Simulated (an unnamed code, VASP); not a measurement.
## Cross-check of InP between VASP and the unnamed code

Wanted: the spread between two codes on one cell, functional and k mesh. The cell is taken from a series of runs on this material, whose earlier steps may have relaxed, scaled, displaced or heated it; both programs get it as it stands.

Calculated with the unnamed code; plane waves, with VASP 6.6.1 beside it; LDA.

In doubt: the program warns that the response may not be converged on this k-mesh (step 3), which bears on the force constants and all frequencies.

## (1) Starting point

The structure is cubic, space group F-43m (No. 216). Conventional cell: a = 5.827 Å, b = 5.827 Å, c = 5.827 Å, α = 90.00°, β = 90.00°, γ = 90.00°. Nearest to In lie 4 P at 2.52 Å. P has 4 In at 2.52 Å nearest. Farther neighbours are not listed.

As a file:

```xyz
2
Lattice="0.0000 2.9135 2.9135 2.9135 0.0000 2.9135 2.9135 2.9135 0.0000" Properties=species:S:1:pos:R:3 pbc="T T T"
In    0.0000    0.0000    0.0000
P     1.4567    1.4567    1.4567
```

## (2) VASP: zone-centre phonons, LDA

Second derivatives magnify differences that forces hide, and they need a tight electronic threshold.

Lines of VASP's logs that name or quote its potential files are left out.

Contents of INCAR:

```
SYSTEM = InP
PREC = Accurate
ENCUT = 500
EDIFF = 1E-08
NELM = 120
ISMEAR = 0
SIGMA = 0.01
LREAL = .FALSE.
ALGO = Normal
GGA = PW92
NBANDS = 15
LORBIT = 11
LWAVE = .FALSE.
LCHARG = .FALSE.
ISIF = 2
IBRION = 8
LEPSILON = .TRUE.
LASPH = .TRUE.
GGA_COMPAT = .FALSE.
EFERMI = MIDGAP
KPAR = 2
```

Contents of POSCAR:

```
InP
1.0
    0.0000000000      2.9134907630      2.9134907630
    2.9134907630      0.0000000000      2.9134907630
    2.9134907630      2.9134907630      0.0000000000
In P
1 1
Direct
    0.0000000000      0.0000000000      0.0000000000
    0.2500000000      0.2500000000      0.2500000000
```

Contents of KPOINTS:

```
Automatic mesh
0
Gamma
20 20 20
0 0 0
```

Potentials, in the order of the species: In_d and P (LDA family, release 64).

Started as:

```
$ mpirun -np 2 vasp_std
```

Numbers of over 12 decimals in the logs are rounded to 6 here.

The program printed:

```text
[banner, memory and clock lines left out]
running    2 mpi-ranks, on    1 nodes
 distrk:  each k-point on    1 cores,    2 groups
 distr:  one band on    1 cores,    1 groups

 POSCAR found type information on POSCAR InP
 POSCAR found :  2 types and       2 ions
|                                                                             |
|               ----> ADVICE to this user running VASP <----                  |
|                                                                             |
|     You enforced a specific xc type in the INCAR file but a different       |
|     [... a line on the potential file left out ...]
|     I HOPE YOU KNOW WHAT YOU ARE DOING!                                     |
|                                                                             |

 LDA part: xc-table for (Slater(with rela. corr.)+PW92), standard interpolation
 POSCAR, INCAR and KPOINTS ok, starting setup
 FFT: planning ... GRIDC
 FFT: planning ... GRID_SOFT
 FFT: planning ... GRID
 WAVECAR not read
 entering main loop
       N       E                     dE             d eps       ncg     rms          rms(c)
DAV:   1     0.111170867409E+03    0.11117E+03   -0.83405E+03  7680   0.131E+03
DAV:   2    -0.245090290887E+01   -0.11362E+03   -0.10939E+03  8282   0.306E+02
DAV:   3    -0.990443820775E+01   -0.74535E+01   -0.74116E+01 10039   0.794E+01
DAV:   4    -0.101030233898E+02   -0.19859E+00   -0.19851E+00  9630   0.141E+01
DAV:   5    -0.101123449037E+02   -0.93215E-02   -0.93212E-02 11695   0.264E+00    0.596E+00
DAV:   6    -0.971726589775E+01    0.39508E+00   -0.61173E-01 12312   0.136E+01    0.357E+00
DAV:   7    -0.967425459668E+01    0.43011E-01   -0.15334E-01 10947   0.331E+00    0.119E+00
DAV:   8    -0.966903525272E+01    0.52193E-02   -0.13910E-02 10422   0.145E+00    0.397E-01
DAV:   9    -0.966879363536E+01    0.24162E-03   -0.11242E-03 10503   0.408E-01    0.181E-01
DAV:  10    -0.966882408571E+01   -0.30450E-04   -0.15407E-04 12184   0.149E-01    0.112E-01
DAV:  11    -0.966882776000E+01   -0.36743E-05   -0.28917E-05 12024   0.848E-02    0.660E-02
DAV:  12    -0.966882537177E+01    0.23882E-05   -0.52000E-06  9941   0.215E-02    0.122E-02
DAV:  13    -0.966882534704E+01    0.24730E-07   -0.40626E-07  9683   0.358E-03    0.102E-02
DAV:  14    -0.966882532373E+01    0.23304E-07   -0.36763E-08 10039   0.302E-03    0.306E-03
DAV:  15    -0.966882531329E+01    0.10446E-07   -0.32887E-08  9276   0.173E-03    0.770E-04
DAV:  16    -0.966882531343E+01   -0.14575E-09   -0.15067E-09  5485   0.257E-04
   1 F= -.96688253E+01 E0= -.96688253E+01  d E =0.000000E+00
 Linear response reoptimize wavefunctions to high precision
DAV:   1    -0.966882531341E+01    0.25921E-10   -0.21321E-10  6325   0.160E-04
 Linear response G [H, r] |phi>, progress :
  Direction:   1
       N       E                     dE             d eps       ncg     rms
RMM:   1    -0.474317946606E+02   -0.47432E+02    0.35373E+02  9905   0.133E+02
RMM:   2    -0.624372854404E+02   -0.15005E+02   -0.17539E+01 14578   0.330E+01
RMM:   3    -0.627793109836E+02   -0.34203E+00   -0.22520E+00 14800   0.118E+01
RMM:   4    -0.627902591891E+02   -0.10948E-01   -0.39603E-01 15125   0.484E+00
RMM:   5    -0.628000483542E+02   -0.97892E-02   -0.12710E-01 15494   0.209E+00
RMM:   6    -0.628010489308E+02   -0.10006E-02   -0.16232E-02 15965   0.746E-01
RMM:   7    -0.628012409908E+02   -0.19206E-03   -0.34189E-03 15963   0.267E-01
RMM:   8    -0.628012108639E+02    0.30127E-04   -0.95617E-04 16962   0.114E-01
RMM:   9    -0.628011930591E+02    0.17805E-04   -0.32154E-04 16168   0.418E-02
RMM:  10    -0.628011744875E+02    0.18572E-04   -0.11398E-04 16874   0.166E-02
RMM:  11    -0.628011731862E+02    0.13013E-05   -0.12424E-05 15165   0.719E-03
RMM:  12    -0.628011662981E+02    0.68882E-05    0.11337E-04 13801   0.355E-03
RMM:  13    -0.628011679348E+02   -0.16367E-05    0.23492E-05 13171   0.210E-03
RMM:  14    -0.628011684382E+02   -0.50345E-06    0.19552E-07 12603   0.157E-03
RMM:  15    -0.628011694010E+02   -0.96271E-06   -0.33404E-06 11232   0.135E-03
RMM:  16    -0.628011693243E+02    0.76678E-07    0.18459E-06 10195   0.128E-03
RMM:  17    -0.628011692375E+02    0.86794E-07   -0.39204E-06  9383   0.121E-03
RMM:  18    -0.628011693316E+02   -0.94079E-07   -0.15375E-05  8811   0.120E-03
RMM:  19    -0.628011689046E+02    0.42694E-06   -0.37493E-06  8482   0.118E-03
 Linear response G [H, r] |phi>, progress :
  Direction:   2
       N       E                     dE             d eps       ncg     rms
RMM:   1    -0.471587239430E+02   -0.47159E+02    0.33013E+02  9873   0.130E+02
RMM:   2    -0.655171424380E+02   -0.18358E+02   -0.18178E+01 14523   0.319E+01
RMM:   3    -0.657390459260E+02   -0.22190E+00   -0.20435E+00 14706   0.115E+01
RMM:   4    -0.657502681085E+02   -0.11222E-01   -0.39989E-01 15049   0.476E+00
[...]
RMM:   4    -0.857833866700E+00   -0.68394E-04   -0.31068E-04 14785   0.157E-01
RMM:   5    -0.857858450781E+00   -0.24584E-04   -0.14040E-04 15480   0.663E-02
RMM:   6    -0.857860616908E+00   -0.21661E-05   -0.42134E-05 15249   0.316E-02
RMM:   7    -0.857860360195E+00    0.25671E-06   -0.19537E-05 15750   0.170E-02
RMM:   8    -0.857860366333E+00   -0.61384E-08   -0.56861E-06 15799   0.992E-03
RMM:   9    -0.857860352619E+00    0.13714E-07   -0.10955E-06 15126   0.204E-03
[...]
RMM:   7    -0.153291884918E+01   -0.64837E-03   -0.10806E-04 67659   0.668E-02    0.127E-02
RMM:   8    -0.153301074654E+01   -0.91897E-04   -0.45846E-05 67262   0.359E-02    0.841E-03
RMM:   9    -0.153301450120E+01   -0.37547E-05   -0.63864E-06 76085   0.980E-03    0.720E-03
RMM:  10    -0.153302671383E+01   -0.12213E-04   -0.38477E-06 71257   0.303E-03    0.606E-03
RMM:  11    -0.153300017351E+01    0.26540E-04   -0.93526E-07 68850   0.161E-03    0.370E-03
RMM:  12    -0.153298031985E+01    0.19854E-04    0.35518E-07 69700   0.739E-04    0.792E-04
RMM:  13    -0.153297794590E+01    0.23740E-05   -0.12209E-06 70241   0.293E-04    0.521E-04
RMM:  14    -0.153297705052E+01    0.89537E-06   -0.57350E-07 57302   0.123E-04    0.493E-04
RMM:  15    -0.153297658978E+01    0.46074E-06   -0.12340E-07 36712   0.710E-05    0.207E-04
RMM:  16    -0.153297695524E+01   -0.36545E-06   -0.37655E-08 21038   0.565E-05    0.407E-05
RMM:  17    -0.153297713727E+01   -0.18203E-06   -0.67899E-08 18350   0.529E-05    0.152E-05
RMM:  18    -0.153297715330E+01   -0.16037E-07   -0.15293E-09 16673   0.519E-05    0.479E-06
 change of polarisation eV/A/(eV/A) component  2 :     0.466     2.911     0.385
 dielectric tensor                  component  2 :     1.706    11.648     1.409
 Linear response to external field, progress :
  Direction:   3
       N       E                     dE             d eps       ncg     rms          rms(c)
RMM:   1    -0.122080870487E+01   -0.12208E+01   -0.51791E+00 43271   0.607E+00
RMM:   2    -0.154683644893E+01   -0.32603E+00   -0.66824E-02 64568   0.183E+00    0.179E+00
RMM:   3    -0.149038761334E+01    0.56449E-01   -0.35453E-02 66440   0.123E+00    0.105E+00
RMM:   4    -0.151690866721E+01   -0.26521E-01   -0.37581E-02 65484   0.119E+00    0.252E-01
RMM:   5    -0.153054672166E+01   -0.13638E-01   -0.43312E-03 68596   0.414E-01    0.760E-02
RMM:   6    -0.153227063364E+01   -0.17239E-02   -0.35060E-04 68424   0.158E-01    0.560E-02
RMM:   7    -0.153291942467E+01   -0.64879E-03   -0.12835E-04 67654   0.668E-02    0.127E-02
RMM:   8    -0.153301095825E+01   -0.91534E-04   -0.44271E-05 67277   0.359E-02    0.841E-03
RMM:   9    -0.153301470395E+01   -0.37457E-05    0.19375E-06 76087   0.979E-03    0.719E-03
RMM:  10    -0.153302683143E+01   -0.12127E-04   -0.22782E-06 71214   0.303E-03    0.604E-03
RMM:  12    -0.153298038226E+01    0.19708E-04   -0.71395E-08 69682   0.736E-04    0.784E-04
RMM:  13    -0.153297803364E+01    0.23486E-05   -0.12247E-06 70193   0.292E-04    0.522E-04
RMM:  14    -0.153297714152E+01    0.89213E-06   -0.38673E-07 57090   0.122E-04    0.492E-04
RMM:  15    -0.153297668854E+01    0.45298E-06    0.56487E-08 36639   0.712E-05    0.206E-04
RMM:  16    -0.153297705480E+01   -0.36626E-06   -0.12291E-07 21161   0.567E-05    0.397E-05
RMM:  17    -0.153297723505E+01   -0.18025E-06   -0.12831E-07 18392   0.530E-05    0.153E-05
RMM:  18    -0.153297725218E+01   -0.17131E-07   -0.28350E-08 16689   0.521E-05    0.458E-06
 change of polarisation eV/A/(eV/A) component  3 :     0.398     0.599     2.911
 dielectric tensor                  component  3 :     1.457     2.193    11.648
 Linear response DOF=           2
 Linear response progress:
  Degree of freedom:   1/  2
       N       E                     dE             d eps       ncg     rms          rms(c)
RMM:   1    -0.234542641576E+00   -0.23454E+00   -0.66216E-02 47129   0.508E+00
RMM:   2    -0.237134448064E+00   -0.25918E-02   -0.14808E-02 59510   0.110E+00    0.926E-02
RMM:   3    -0.237130858503E+00    0.35896E-05   -0.16930E-03 65449   0.340E-01    0.481E-02
RMM:   4    -0.236951154395E+00    0.17970E-03   -0.16182E-04 66597   0.118E-01    0.236E-02
RMM:   5    -0.236920269493E+00    0.30885E-04   -0.23208E-05 68711   0.426E-02    0.821E-03
RMM:   6    -0.236925307739E+00   -0.50382E-05    0.11842E-05 69968   0.149E-02    0.238E-03
RMM:   7    -0.236936859594E+00   -0.11552E-04    0.15556E-05 70175   0.457E-03    0.749E-04
RMM:   8    -0.236935748619E+00    0.11110E-05    0.51913E-06 69557   0.195E-03    0.356E-04
RMM:   9    -0.236934669738E+00    0.10789E-05    0.29776E-06 70606   0.895E-04    0.115E-04
RMM:  10    -0.236935332580E+00   -0.66284E-06    0.14720E-06 68867   0.426E-04    0.978E-05
RMM:  11    -0.236935365231E+00   -0.32650E-07    0.89550E-07 73998   0.219E-04    0.781E-05
RMM:  12    -0.236935435045E+00   -0.69815E-07    0.41738E-07 73492   0.125E-04    0.861E-05
RMM:  13    -0.236935380990E+00    0.54055E-07    0.27429E-07 68467   0.807E-05    0.160E-05
RMM:  14    -0.236935519942E+00   -0.13895E-06    0.12908E-07 66848   0.602E-05    0.100E-05
RMM:  15    -0.236935528984E+00   -0.90414E-08    0.10859E-07 74013   0.416E-05    0.104E-05
RMM:  16    -0.236935525161E+00    0.38231E-08    0.64059E-08 71646   0.324E-05    0.453E-06
 first order change of Fermi-energy  -0.63476E+00
 force on displaced ion       1 direction 1 :  -8.251  -0.000  -0.000
 Born effective charge ion    1 direction 1 :   2.473   0.000   0.000
 Linear response progress:
  Degree of freedom:   2/  2
       N       E                     dE             d eps       ncg     rms          rms(c)
RMM:   1    -0.504344806835E-01   -0.50434E-01    0.33176E-02 74352   0.184E+00
RMM:   2    -0.482850131242E-01    0.21495E-02   -0.35625E-04 56860   0.660E-01    0.153E-01
RMM:   3    -0.488631457648E-01   -0.57813E-03   -0.15453E-03 64781   0.280E-01    0.587E-02
RMM:   4    -0.491130203008E-01   -0.24987E-03   -0.17861E-04 65896   0.105E-01    0.179E-02
RMM:   5    -0.491449644158E-01   -0.31944E-04   -0.15861E-05 69188   0.329E-02    0.108E-02
RMM:   6    -0.491360136832E-01    0.89507E-05   -0.22975E-06 67862   0.113E-02    0.399E-03
RMM:   7    -0.491360708193E-01   -0.57136E-07   -0.34586E-07 68293   0.407E-03    0.175E-03
RMM:   8    -0.491387681242E-01   -0.26973E-05   -0.85422E-08 69290   0.154E-03    0.421E-04
RMM:   9    -0.491388856255E-01   -0.11750E-06    0.11115E-06 75658   0.521E-04    0.231E-04
RMM:  10    -0.491389152230E-01   -0.29598E-07    0.29929E-07 70987   0.215E-04    0.723E-05
RMM:  11    -0.491390128981E-01   -0.97675E-07   -0.87098E-09 72701   0.905E-05    0.471E-05
RMM:  12    -0.491390134307E-01   -0.53258E-09   -0.36105E-09 72807   0.368E-05    0.508E-05
 first order change of Fermi-energy   0.63496E+00
 force on displaced ion       2 direction 1 :  -8.223  -0.000  -0.000
 Born effective charge ion    2 direction 1 :  -2.475   0.000   0.000
 Born effective charges drift removed
 Linear response finished
```

From OUTCAR (step 2):

```text
ion  position               nearest neighbor table
   1  0.000  0.000  0.000-   2 2.52   2 2.52   2 2.52   2 2.52
   2  0.250  0.250  0.250-   1 2.52   1 2.52   1 2.52   1 2.52

  LATTYP: Found a face centered cubic cell.
 ALAT       =     5.8269815260

 Subroutine GETGRP returns: Found 24 space group operations
 (whereof 24 operations were pure point group operations)

The static configuration has the point symmetry T_d .

 Found    256 irreducible k-points:

   k-points           NKPTS =    256   k-points in BZ     NKDIM =    256   number of bands    NBANDS=     15

   dimension x,y,z NGX =    30 NGY =   30 NGZ =   30
   dimension x,y,z NGXF=    60 NGYF=   60 NGZF=   60

   ENCUT  =  500.0 eV  36.75 Ry    6.06 a.u.   7.51  7.51  7.51*2*pi/ulx,y,z

   NELECT =      18.0000    total number of electrons

 k-points in reciprocal lattice and weights: Automatic mesh
   0.00000000  0.00000000  0.00000000       0.000
   0.05000000  0.00000000  0.00000000       0.001
   0.10000000  0.00000000  0.00000000       0.001
   0.15000000  0.00000000  0.00000000       0.001
   0.20000000  0.00000000  0.00000000       0.001
   0.25000000  0.00000000  0.00000000       0.001
   0.30000000  0.00000000  0.00000000       0.001
   0.35000000  0.00000000  0.00000000       0.001
   0.40000000  0.00000000  0.00000000       0.001
[...]
-0.30000000  0.50000000  0.20000000       0.002
  -0.25000000  0.50000000  0.25000000       0.001

 average (electrostatic) potential at core
       1 -95.0709       2 -83.8405

  Total        0.0010361      0.0010361      0.0010361      0.0000000     -0.0000000      0.0000000
  in kB        0.0335621      0.0335621      0.0335621      0.0000000     -0.0000000      0.0000000
  external PRESSURE =       0.0335621 kB  Pullay stress =       0.0000000 kB

  energy-cutoff  :      500.00
  volume of cell :       49.46
      direct lattice vectors                 reciprocal lattice vectors
     0.000000000  2.913490763  2.913490763    -0.171615440  0.171615440  0.171615440
     2.913490763  0.000000000  2.913490763     0.171615440 -0.171615440  0.171615440
     2.913490763  2.913490763  0.000000000     0.171615440  0.171615440 -0.171615440

 POSITION                                       TOTAL-FORCE (eV/Angst)
 -----------------------------------------------------------------------------------
      0.00000      0.00000      0.00000        -0.000000     -0.000000     -0.000000
      1.45675      1.45675      1.45675         0.000000      0.000000      0.000000
 -----------------------------------------------------------------------------------
    total drift:                               -0.000000     -0.000000     -0.000000

 MACROSCOPIC STATIC DIELECTRIC TENSOR (including local field effects in DFT)
 ------------------------------------------------------
          11.648324     0.000000     0.000000
           0.000000    11.648324     0.000000
           0.000000    -0.000000    11.648324
 ------------------------------------------------------

 PIEZOELECTRIC TENSOR (including local field effects)  for field in x, y, z        (C/m^2)
          XX          YY          ZZ          XY          YZ          ZX
  --------------------------------------------------------------------------------
  x     0.00000     0.00000     0.00000     0.00000    -0.79567     0.00000
  y    -0.00000     0.00000    -0.00000     0.00000     0.00000    -0.79567
  z     0.00000     0.00000     0.00000    -0.79567     0.00000     0.00000

 BORN EFFECTIVE CHARGES (including local field effects) (in |e|, cummulative output)
 ---------------------------------------------------------------------------------
 ion    1
    1     2.47168     0.00000     0.00000
    2    -0.00000     2.47168    -0.00000
    3    -0.00000    -0.00000     2.47168
 ion    2
    1    -2.47168    -0.00000    -0.00000
    2     0.00000    -2.47168     0.00000
    3     0.00000     0.00000    -2.47168

 Eigenvectors and eigenvalues of the dynamical matrix
 ----------------------------------------------------

   1 f  =    9.079988 THz    57.051249 2PiTHz  302.875807 cm-1    37.551797 meV
             X         Y         Z           dx          dy          dz
      0.000000  0.000000  0.000000     0.000000   -0.461533   -0.000000
      1.456745  1.456745  1.456745     0.000000    0.887123   -0.000000

   2 f  =    9.079988 THz    57.051249 2PiTHz  302.875807 cm-1    37.551797 meV
             X         Y         Z           dx          dy          dz
      0.000000  0.000000  0.000000     0.000000    0.000000   -0.461533
      1.456745  1.456745  1.456745     0.000000   -0.000000    0.887123

   3 f  =    9.079988 THz    57.051249 2PiTHz  302.875807 cm-1    37.551797 meV
             X         Y         Z           dx          dy          dz
      0.000000  0.000000  0.000000     0.461533    0.000000   -0.000000
      1.456745  1.456745  1.456745    -0.887123    0.000000   -0.000000

   4 f/i=    0.006238 THz     0.039194 2PiTHz    0.208074 cm-1     0.025798 meV
             X         Y         Z           dx          dy          dz
      0.000000  0.000000  0.000000     0.412025   -0.768406    0.163629
      1.456745  1.456745  1.456745     0.214360   -0.399770    0.085129

   5 f/i=    0.006238 THz     0.039194 2PiTHz    0.208074 cm-1     0.025798 meV
             X         Y         Z           dx          dy          dz
      0.000000  0.000000  0.000000     0.000461    0.185003    0.867618
      1.456745  1.456745  1.456745     0.000240    0.096249    0.451385

   6 f/i=    0.006238 THz     0.039194 2PiTHz    0.208074 cm-1     0.025798 meV
             X         Y         Z           dx          dy          dz
      0.000000  0.000000  0.000000     0.785635    0.402881   -0.086324
      1.456745  1.456745  1.456745     0.408733    0.209602   -0.044911

 MACROSCOPIC STATIC DIELECTRIC TENSOR IONIC CONTRIBUTION
 ------------------------------------------------------
           2.713409    -0.000000     0.000000
          -0.000000     2.713409     0.000000
           0.000000     0.000000     2.713409
 ------------------------------------------------------

 ELASTIC MODULI CONTR FROM IONIC RELAXATION (kBar)
 Direction    XX          YY          ZZ          XY          YZ          ZX
 --------------------------------------------------------------------------------
 XX          -0.0000     -0.0000      0.0000     -0.0000      0.0000     -0.0000
 YY          -0.0000     -0.0000     -0.0000     -0.0000     -0.0000     -0.0000
 ZZ           0.0000     -0.0000     -0.0000      0.0000     -0.0000     -0.0000
 XY          -0.0000     -0.0000      0.0000   -250.3935     -0.0000     -0.0000
 YZ           0.0000     -0.0000     -0.0000     -0.0000   -250.3935      0.0000
 ZX          -0.0000     -0.0000     -0.0000     -0.0000      0.0000   -250.3935
 --------------------------------------------------------------------------------

 PIEZOELECTRIC TENSOR IONIC CONTR  for field in x, y, z        (C/m^2)
          XX          YY          ZZ          XY          YZ          ZX
  --------------------------------------------------------------------------------
  x    -0.00000     0.00000     0.00000     0.00000     0.77561    -0.00000
  y     0.00000     0.00000     0.00000     0.00000    -0.00000     0.77561
  z     0.00000     0.00000    -0.00000     0.77561     0.00000     0.00000
```

With a direct gap this small, the dielectric response converges slowly with the mesh, so tensor and charges are uncertain; a mesh that holds the point of the least gap tends to give too large a tensor.

(Part 1 of 2 ends here.)

[Lines on the potential files, build, host, timing and source positions are cut from VASP's logs without a mark.]

[Logs are printed without paths, hosts, clocks, repeated set-up lines and the standing remarks that a program may print on its own settings, such as how far it seeks lower states.]

[Hosts, paths, dates, database ids (printed as entryN), source tags and the programs' standing remarks are cut or masked in the printed files.]

[VASP runs that did not converge can be left out without a line of their own.]
